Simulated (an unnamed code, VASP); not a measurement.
## Cross-check of Mg6B50O81 (glassy 81B2O3-19MgO (mol %)) between VASP and the unnamed code

One calculation is typed for both programs; each brings its own data sets. How far apart do they land? The cell is taken from a series of runs on this material, whose earlier steps may have relaxed, scaled, displaced or heated it; both programs get it as it stands.

Calculated with the unnamed code; plane waves, with VASP 6.6.1 beside it; PBEsol.

## Step 1: The structure

The cell holds 137 atoms: 50 B, 6 Mg and 81 O. Cell: a = 11.463 Å, b = 11.345 Å, c = 11.002 Å, α = 87.5°, β = 88.6°, γ = 91.0°. As first built, before any earlier steps moved the atoms or strained the cell (in the runner's words): 137 atoms (50 B, 6 Mg, 81 O) placed at random at 2.03 g/cm^3, melted at 3000 K for 20 ps at fixed volume with the Buckingham and Coulomb pair potential of Guillot and Sator (Geochim. Cosmochim. Acta 71, 1249 (2007)) with the boron terms of Wang et al. (J. Non-Cryst. Solids 498, 294 (2018)). Quenched from 3000 K to 300 K at 20 K/ps and fixed volume, held 10 ps at zero pressure.

## Step 2: VASP: single point, PBEsol

A single point takes one fixed geometry, so differences don't come from the geometry; what else differs is listed under the comparison.

Lines of VASP's logs that name or quote its potential files are left out.

INCAR reads:

```
SYSTEM = Mg6B50O81
PREC = Accurate
ENCUT = 600
EDIFF = 1E-06
NELM = 120
ISMEAR = 0
SIGMA = 0.05
LREAL = Auto
ALGO = Normal
GGA = PS
NBANDS = 419
LORBIT = 11
LWAVE = .FALSE.
LCHARG = .FALSE.
ISIF = 2
LASPH = .TRUE.
GGA_COMPAT = .FALSE.
EFERMI = MIDGAP
```

POSCAR reads:

```
Mg6B50O81
1.0
   11.4612500000     -0.1035300000      0.1411700000
   -0.1035300000     11.3421000000      0.2486800000
    0.1411700000      0.2486800000     10.9985300000
B Mg O
50 6 81
Direct
    0.6008700000      0.4523800000      0.2941000000
    0.4653900000      0.9924400000      0.5241300000
    0.0975200000      0.6502400000      0.2386100000
    0.1934700000      0.4843700000      0.6572100000
    0.6113500000      0.9433200000      0.7066600000
    0.2449100000      0.1628300000      0.4154700000
    0.6559700000      0.2402700000      0.2917700000
    0.4217200000      0.6736000000      0.3544300000
    0.9439800000      0.5335000000      0.3933300000
    0.3320100000      0.6593000000      0.6628500000
    0.4627100000      0.9553900000      0.0935800000
    0.2827900000      0.9993500000      0.2074300000
    0.1537600000      0.0272100000      0.0385100000
    0.0744300000      0.2380600000      0.2935500000
    0.7147000000      0.5739600000      0.6366700000
    0.9599000000      0.5761500000      0.7684700000
    0.7213600000      0.5882400000      0.4154700000
    0.7125100000      0.6149400000      0.0675200000
    0.2332100000      0.0286800000      0.7982600000
    0.8536600000      0.2296300000      0.2236700000
    0.9038400000      0.3710900000      0.0434600000
    0.8732200000      0.8763200000      0.4585200000
    0.9354000000      0.5821300000      0.1092400000
    0.4379300000      0.4009200000      0.1405100000
    0.8911100000      0.2362000000      0.6662600000
    0.2937000000      0.1916100000      0.6449900000
    0.4355600000      0.9445900000      0.8669400000
    0.9630800000      0.9028300000      0.0541500000
    0.4624700000      0.1498600000      0.3658900000
    0.9278600000      0.3590100000      0.8535500000
[... 101 atom lines left out ...]
    0.1356500000      0.3369100000      0.2417500000
    0.8329100000      0.5794900000      0.3785300000
    0.3985000000      0.9703400000      0.1999700000
    0.0526200000      0.9763600000      0.0840700000
    0.5505900000      0.9846700000      0.8106300000
    0.4238100000      0.6095500000      0.9279200000
```

KPOINTS reads:

```
Automatic mesh
0
Gamma
1 1 1
0 0 0
```

The projector-augmented-wave data sets are B, Mg and O (PBE family, release 64).

Started as:

```bash
export OMP_NUM_THREADS=3
mpirun -np 1 vasp_gam
```

Numbers of over 12 decimals in the logs are rounded to 6 here.

What it wrote:

```text
[banner, memory and clock lines left out]
running    1 mpi-ranks, on    1 nodes
[...]
Offloading initialized ...    1 GPUs detected
[...]
|                                                                             |
|               ----> ADVICE to this user running VASP <----                  |
|                                                                             |
|     You enforced a specific xc type in the INCAR file but a different       |
|     [... a line on the potential file left out ...]
|     I HOPE YOU KNOW WHAT YOU ARE DOING!                                     |
|                                                                             |

 LDA part: xc-table for (Slater+PW92), standard interpolation
 POSCAR, INCAR and KPOINTS ok, starting setup
[...]
entering main loop
       N       E                     dE             d eps       ncg     rms          rms(c)
DAV:   1     0.638404538408E+04    0.63840E+04   -0.42854E+05   846   0.173E+03
DAV:   2    -0.662969339650E+03   -0.70470E+04   -0.67776E+04  1033   0.414E+02
DAV:   3    -0.119653436801E+04   -0.53357E+03   -0.52873E+03   972   0.118E+02
DAV:   4    -0.120683833824E+04   -0.10304E+02   -0.10265E+02   988   0.175E+01
[...]
DAV:  16    -0.111010756307E+04    0.44105E-05   -0.12889E-04   932   0.318E-02    0.131E-02
DAV:  17    -0.111010756712E+04   -0.40543E-05   -0.37604E-05   948   0.166E-02    0.823E-03
DAV:  18    -0.111010756627E+04    0.85163E-06   -0.86409E-06   932   0.826E-03
   1 F= -.11101076E+04 E0= -.11101076E+04  d E =0.000000E+00
```

From OUTCAR (step 2):

```text
  FREE ENERGIE OF THE ION-ELECTRON SYSTEM (eV)
  ---------------------------------------------------
  free  energy   TOTEN  =     -1110.1075662712 eV

  energy  without entropy=    -1110.1075662712  energy(sigma->0) =    -1110.10756627

[... 1 further part left out ...]
```

The run ends at a pressure of 0.05 GPa, with forces up to 0.14 eV/Å.

## Step 3: unnamed code: single point, PBEsol

The unnamed code runs on its default PAW (the set named soft_2) files.

The same cell, functional, mesh and smearing now go to the unnamed code, which takes its cutoff from its data sets.

input.yaml reads:

```yaml
crystal:
  lattice:
    - [11.46125, -0.10353, 0.14117]
    - [-0.10353, 11.3421, 0.24868]
    - [0.14117, 0.24868, 10.99853]
  atoms:
    - { symbol: B, position: [0.60087, 0.45238, 0.2941] }
    - { symbol: B, position: [0.46539, 0.99244, 0.52413] }
    - { symbol: B, position: [0.09752, 0.65024, 0.23861] }
    - { symbol: B, position: [0.19347, 0.48437, 0.65721] }
    - { symbol: B, position: [0.61135, 0.94332, 0.70666] }
    - { symbol: B, position: [0.24491, 0.16283, 0.41547] }
    - { symbol: B, position: [0.65597, 0.24027, 0.29177] }
    - { symbol: B, position: [0.42172, 0.6736, 0.35443] }
    - { symbol: B, position: [0.94398, 0.5335, 0.39333] }
    - { symbol: B, position: [0.33201, 0.6593, 0.66285] }
    - { symbol: B, position: [0.46271, 0.95539, 0.09358] }
    - { symbol: B, position: [0.28279, 0.99935, 0.20743] }
    - { symbol: B, position: [0.15376, 0.02721, 0.03851] }
    - { symbol: B, position: [0.07443, 0.23806, 0.29355] }
    - { symbol: B, position: [0.7147, 0.57396, 0.63667] }
    - { symbol: B, position: [0.9599, 0.57615, 0.76847] }
    - { symbol: B, position: [0.72136, 0.58824, 0.41547] }
    - { symbol: B, position: [0.71251, 0.61494, 0.06752] }
    - { symbol: B, position: [0.23321, 0.02868, 0.79826] }
    - { symbol: B, position: [0.85366, 0.22963, 0.22367] }
    - { symbol: B, position: [0.90384, 0.37109, 0.04346] }
    - { symbol: B, position: [0.87322, 0.87632, 0.45852] }
    - { symbol: B, position: [0.9354, 0.58213, 0.10924] }
    - { symbol: B, position: [0.43793, 0.40092, 0.14051] }
    - { symbol: B, position: [0.89111, 0.2362, 0.66626] }
    - { symbol: B, position: [0.2937, 0.19161, 0.64499] }
    - { symbol: B, position: [0.43556, 0.94459, 0.86694] }
    - { symbol: B, position: [0.96308, 0.90283, 0.05415] }
    - { symbol: B, position: [0.46247, 0.14986, 0.36589] }
    - { symbol: B, position: [0.92786, 0.35901, 0.85355] }
[... 101 atom lines left out ...]
    - { symbol: O, position: [0.13565, 0.33691, 0.24175] }
    - { symbol: O, position: [0.83291, 0.57949, 0.37853] }
    - { symbol: O, position: [0.3985, 0.97034, 0.19997] }
    - { symbol: O, position: [0.05262, 0.97636, 0.08407] }
    - { symbol: O, position: [0.55059, 0.98467, 0.81063] }
    - { symbol: O, position: [0.42381, 0.60955, 0.92792] }
kpoints:
  mp_grid: { grid: [1, 1, 1] }
hamiltonian:
  xc: pbesol
scf:
  occupations: { method: gaussian, width: 0.05 }
output:
  forces: true
  stress: true
  populations: true
  dos:
    method: { smearing: { sigma: 0.15 } }
    de: 0.1
    projected: { site_lists: { B: [B], Mg: [Mg], O: [O] } }
  eigenvalues: true
  write_density: true
  write_potential: true
  volumetric_format: npy
```

Started as:

```bash
dft run input.yaml --threads 4 --pin off --max-ram 8192MiB --backend cpu --events-out ev --progress --plain --runs-dir out
```

What it wrote:

```text
Engine: dft, x86_64-unknown-linux-gnu
Pseudopotentials: kind: paw
Pseudopotential: B, paw, valence charge 3, recommended cutoff 420 eV (normal), B.paw
Pseudopotential: Mg, paw, valence charge 10, recommended cutoff 420 eV (normal), Mg.paw
Pseudopotential: O, paw, valence charge 6, recommended cutoff 420 eV (normal), O.paw
Functional definition: PBEsol
  exchange = pbesol_x
  correlation = pbesol_c
Crystal: 137 atoms, lattice volume = 1428.690 Å³
Basis set: ecut = 420 eV, 27883 PW (Γ), exchange–correlation on 160×160×150 points (8 copies of the dense FFT grid, shifted against one another)
Bands: 485, of which v1, the nominal top of the filled ones, is band 348 counted from 1 (347 counted from 0)
Symmetry: 1 space group operations
Space group: P1 (ITA 1), of the structure as read, at distance tolerance 1.1e-4 Å
k-points: 1
Non-local potential: B, projectors of the file, l = 0: 2, l = 1: 2, l = 2: 1
Non-local potential: Mg, projectors of the file, l = 0: 3, l = 1: 2, l = 2: 1
Non-local potential: O, projectors of the file, l = 0: 2, l = 1: 2, l = 2: 1
PAW form: soft (Blöchl's): semilocal exchange-correlation on the pseudo side does not see the compensation charge
PAW frozen core: B, regenerated for the run's functional, and the local potential with it (the file was generated under x = pbe(κ = 0.804, μ = 0.219515), c = pbe(β = 0.066725))
PAW frozen core: Mg, regenerated for the run's functional, and the local potential with it (the file was generated under x = pbe(κ = 0.804, μ = 0.219515), c = pbe(β = 0.066725))
PAW frozen core: O, regenerated for the run's functional, and the local potential with it (the file was generated under x = pbe(κ = 0.804, μ = 0.219515), c = pbe(β = 0.066725))
PAW one-centre angular grid: B, 110 points (default); XC on 64 Gauss nodes
PAW one-centre angular grid: Mg, 110 points (default); XC on 64 Gauss nodes
PAW one-centre angular grid: O, 110 points (default); XC on 64 Gauss nodes
Initial density: superposition of atomic densities (neutral atoms: chi_scale 0, normalization atom), corrected by the library's trained network
Initial wavefunctions: pseudopotential atomic-orbital guess
Functional: x = pbesol(κ = 0.804, μ = 0.123457), c = pbesol(β = 0.046)
SCF iter   1: F=—  HF=-64654.249308 eV  |F-HF|=—  |Δ(HF+E_count)|=         —  Δρ=1.22e-2  dr2=1.61e0  ethr=1.77e-3  ⟨swp⟩=6.0  Hψ=2129  notcnv=0  defer=93
preconditioner: auto → Resta (q_TF=auto, 2.420 Å⁻¹)  ε∞=3.1  [insulator: Δε(μ)=4.537 eV  Ē_g=17.171 eV  σ=0.050 eV  W_gap=1.00  n_scr=346 (ndim 8)  ℏωp=25.0 eV  f_vac=0.144  D(μ)=0.00/eV (n_scr^D=0)  ε∞_Penn≈3.1]
SCF iter   2: F=—  HF=-64653.807606 eV  |F-HF|=—  |Δ(HF+E_count)|=   4.42e-1  Δρ=2.40e-3  dr2=5.62e-2  ethr=2.31e-4  ⟨swp⟩=2.0  Hψ=813  notcnv=0  defer=129
SCF iter   3: F=—  HF=-64653.809607 eV  |F-HF|=—  |Δ(HF+E_count)|=   2.00e-3  Δρ=1.20e-3  dr2=1.84e-2  ethr=8.07e-6  ⟨swp⟩=2.0  Hψ=601  notcnv=0  defer=129
SCF iter   4: F=—  HF=-64653.811827 eV  |F-HF|=—  |Δ(HF+E_count)|=   2.22e-3  Δρ=4.19e-4  dr2=2.06e-3  ethr=2.65e-6  ⟨swp⟩=2.0  Hψ=603  notcnv=0  defer=129
SCF iter   5: F=—  HF=-64653.811646 eV  |F-HF|=—  |Δ(HF+E_count)|=   1.81e-4  Δρ=1.31e-4  dr2=2.15e-4  ethr=2.96e-7  ⟨swp⟩=2.0  Hψ=680  notcnv=0  defer=129
SCF iter   6: F=—  HF=-64653.811742 eV  |F-HF|=—  |Δ(HF+E_count)|=   9.60e-5  Δρ=4.13e-5  dr2=2.38e-5  ethr=3.09e-8  ⟨swp⟩=2.0  Hψ=603  notcnv=0  defer=129
SCF iter   7: F=—  HF=-64653.809757 eV  |F-HF|=—  |Δ(HF+E_count)|=   1.98e-3  Δρ=2.25e-5  dr2=6.04e-6  ethr=3.42e-9  ⟨swp⟩=3.0  Hψ=834  notcnv=0  defer=129
SCF iter   8: F=—  HF=-64653.809759 eV  |F-HF|=—  |Δ(HF+E_count)|=   1.37e-6  Δρ=4.92e-6  dr2=3.51e-7  ethr=8.67e-10  ⟨swp⟩=3.0  Hψ=617  notcnv=0  defer=129
SCF iter   9: F=-64653.809759 eV  HF=-64653.809759 eV  |F-HF|=2.46e-8  |Δ(HF+E_count)|=   5.19e-7  Δρ=2.85e-6  dr2=9.62e-8  ethr=1.44e-11  ⟨swp⟩=23.0  Hψ=4256  notcnv=0
SCF 1 converged in 9 iterations: F = -64653.809759 eV  dr2 = 9.62e-8
  greatest PAW one-centre occupation: 1.000 electrons in one spin orbital (limit 2), on the Mg atom at site 55 (counted from 0), in its partial waves of l = 0
[...]
atom 127  O      0.00015154     0.00206687     0.00791364
  atom 128  O     -0.00166289     0.00434368     0.00471498
  atom 129  O      0.00334671     0.00303232     0.00219477
  atom 130  O      0.00720679    -0.00462698    -0.00337172
  atom 131  O      0.00519012     0.00433613    -0.00164203
  atom 132  O      0.00186616     0.00073997    -0.00153985
  atom 133  O      0.00465798    -0.00201977     0.00381791
  atom 134  O      0.00237665    -0.00075875    -0.00459433
  atom 135  O     -0.00937937     0.00204315    -0.00552058
  atom 136  O      0.00711112    -0.00043546    -0.00098019
  atom 137  O      0.00032551     0.00120026    -0.00140852
  max |Σ_I F_I| component: 1.48e-4 eV/Å
--- Stress (GPa, compression-positive) ---
       -0.009190       0.002725      -0.003584
        0.002726      -0.010801       0.000471
       -0.003574       0.000463      -0.020041
  P = ⅓ Tr σ = -0.0133 GPa (-0.133 kbar)
--- Band table (eV) ---
  k-point 0: bands = [... 344 lower, 2.8857, 2.9568, 3.0844, 3.1313, 7.7177, 7.8644, 7.9977, 8.1593, ... 133 higher]
--- Löwdin populations: 137 sites ---
  site symbol       q [e]
     0      B      2.3710
     1      B      2.3631
     2      B      2.4162
     3      B      2.3633
     4      B      2.4329
     5      B      2.3600
     6      B      2.3106
     7      B      2.4107
     8      B      2.3692
     9      B      2.3799
    10      B      2.3608
    11      B      2.3545
    12      B      2.3765
    13      B      2.3556
    14      B      2.3842
    15      B      2.3888
    16      B      2.3219
    17      B      2.3701
    18      B      2.4781
    19      B      2.3263
    20      B      2.4182
    21      B      2.3388
    22      B      2.3919
    23      B      2.3874
[...]
129      O      6.5354
   130      O      6.3941
   131      O      6.4677
   132      O      6.3433
   133      O      6.3772
   134      O      6.3525
   135      O      6.5533
   136      O      6.3699
  spilling = 0.008722 (of n_electrons = 696.000000)
```

It took 13 s on 4 threads of Intel Xeon Platinum 8559C (Emerald Rapids), shared host; peak memory 2.2 GiB.

## Step 4: Differences

Known differences besides the potentials themselves: the data sets hold 696 valence electrons in the unnamed code (on its default PAW (the set named soft_2) files) and 648 in VASP; the cutoff is 420 eV in the unnamed code and 600 eV in VASP (PREC = Accurate, projectors in real space); the unnamed code makes its cores anew for this functional, VASP keeps those of its PBE data sets. Total energies have different zeros and are not compared.

Compared:

| quantity | unnamed code | VASP | difference |
| --- | --- | --- | --- |
| pressure (GPa) | -0.01 | 0.05 | -0.06 |
| gap on the k mesh (eV) | 4.587 | 4.550 | +0.036 |

Forces on 7 of the 137 atoms, those with the largest forces and the largest differences (eV/Å; atoms numbered as in POSCAR):

| atom | unnamed code x, y, z | VASP x, y, z |
| --- | --- | --- |
| B20 | 0.002, -0.009, -0.008 | 0.035, -0.080, 0.037 |
| O62 | -0.005, -0.002, 0.000 | -0.032, -0.094, -0.016 |
| O107 | -0.006, 0.007, 0.004 | -0.051, 0.114, 0.057 |
| O117 | -0.002, 0.001, 0.002 | 0.036, -0.078, 0.084 |
| O121 | 0.005, -0.003, -0.004 | 0.056, 0.059, 0.089 |
| O123 | 0.000, -0.002, -0.002 | 0.031, -0.098, 0.066 |
| O126 | -0.006, 0.000, -0.003 | 0.100, -0.027, 0.015 |

The forces differ by 28 meV/Å r.m.s., where the r.m.s. force is 0.006 eV/Å in the unnamed code and 0.028 eV/Å in VASP: the atoms lie near their places of rest in the unnamed code, so a percentage would say little (all taken over all components). A gap on the mesh is an upper bound, since the band edges may lie between its points.

## Step 5: What came out

```yaml
r_m_s_force_difference_single_point_pbesol: 28 meV/Å
```

The r.m.s. force difference is 28 meV/Å (single point, PBEsol), beyond the 12 meV/Å picked in this series as the mark of a large difference. The data sets hold unlike numbers of valence electrons (696 in the unnamed code and 648 in VASP), so part of the differences may come from the potentials. What causes the difference of the single point, PBEsol pair stays open here. Such differences can come from data sets, numerical settings and the points named under the comparisons, not from the functional's error against experiment.

[Lines on the potential files, build, host, timing and source positions are cut from VASP's logs without a mark.]

[Logs are printed without paths, hosts, clocks, repeated set-up lines and the standing remarks that a program may print on its own settings, such as how far it seeks lower states.]

[Hosts, paths, dates, database ids (printed as entryN), source tags and the programs' standing remarks are cut or masked in the printed files.]

[VASP runs that did not converge can be left out without a line of their own.]
